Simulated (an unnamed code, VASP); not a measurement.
## Two plane-wave programs on BaC2

File INCAR:

```
PREC = Accurate
ENCUT = 520
EDIFF = 1E-6
ISMEAR = 0
SIGMA = 0.05
LREAL = False
LASPH = True
NELM = 100
ALGO = Fast
ISIF = 2
LWAVE = False
LCHARG = True
LELF = True
LVHAR = True
NBANDS = 16
```

File KPOINTS:

```
Automatic mesh
0
Gamma
  9 9 9
```

Contents of POSCAR:

```
BaC2
1.0
    2.6188173636      1.5119749099      2.4859528344
   -2.6188173636      1.5119749099      2.4859528344
    0.0000000000     -3.0239498197      2.4859528344
Ba C
1 2
Direct
    0.0000000000      0.0000000000      0.0000000000
    0.5899652531      0.5899652531      0.5899652531
    0.4200912531      0.4200912531      0.4200912531
```

Input for the unnamed code:

```yaml
crystal:
  lattice:
    - [2.6188173636, 1.5119749099, 2.4859528344]
    - [-2.6188173636, 1.5119749099, 2.4859528344]
    - [0.0, -3.0239498197, 2.4859528344]
  atoms:
    - { symbol: Ba, position: [0.0, 0.0, 0.0] }
    - { symbol: C, position: [0.5899652531, 0.5899652531, 0.5899652531] }
    - { symbol: C, position: [0.4200912531, 0.4200912531, 0.4200912531] }
basis:
  ecutwfc: 420
kpoints:
  mp_grid: { grid: [9, 9, 9] }
hamiltonian:
  xc: lda
scf:
  occupations: { method: gaussian, width: 0.05 }
output:
  forces: true
  stress: true
  eigenvalues: true
```

Change from the starting cell: all C atoms moved +0.037 Å, as atom 2 along Cartesian [0 0 1].

Alike in both runs: task single point; functional LDA; k mesh 9 × 9 × 9; occupations gaussian, width 0.05 eV; no spin polarisation.

|  | VASP | unnamed code |
| --- | --- | --- |
| version | VASP 6.6.1 | unnamed code |
| potentials or method | VASP PAW LDA potentials, release 64 (Ba_sv, C) | scalar-relativistic, plane waves, PAW |
| plane-wave cutoff (eV) | 520 | 420 |
| valence electrons in the cell | 18 | 18 |

VASP gave:

| Item | Value |
| --- | --- |
| gap on the k mesh at the Fermi level (eV) | 1.25 |
| least direct gap on the mesh (eV) | 2.13 |
| pressure (GPa) | -4.5 |
| largest component of the traceless stress (GPa) | 0.79 |
| rms of the force components (eV/Å) | 0.187 |

Q: Estimate the unnamed code's values.

A: gap on the k mesh at the Fermi level (eV): 1.35; least direct gap on the mesh (eV): 2.19; pressure (GPa): -5.5; largest component of the traceless stress (GPa): 0.92; rms of the force components (eV/Å): 0.207.

Atom by atom the forces differ by 0.020 eV/Å (rms over components).

Caveats: spin-orbit coupling is left out, which moves the levels of the heavy elements; an odd mesh through Γ misses points on the zone boundary, where band edges often lie.
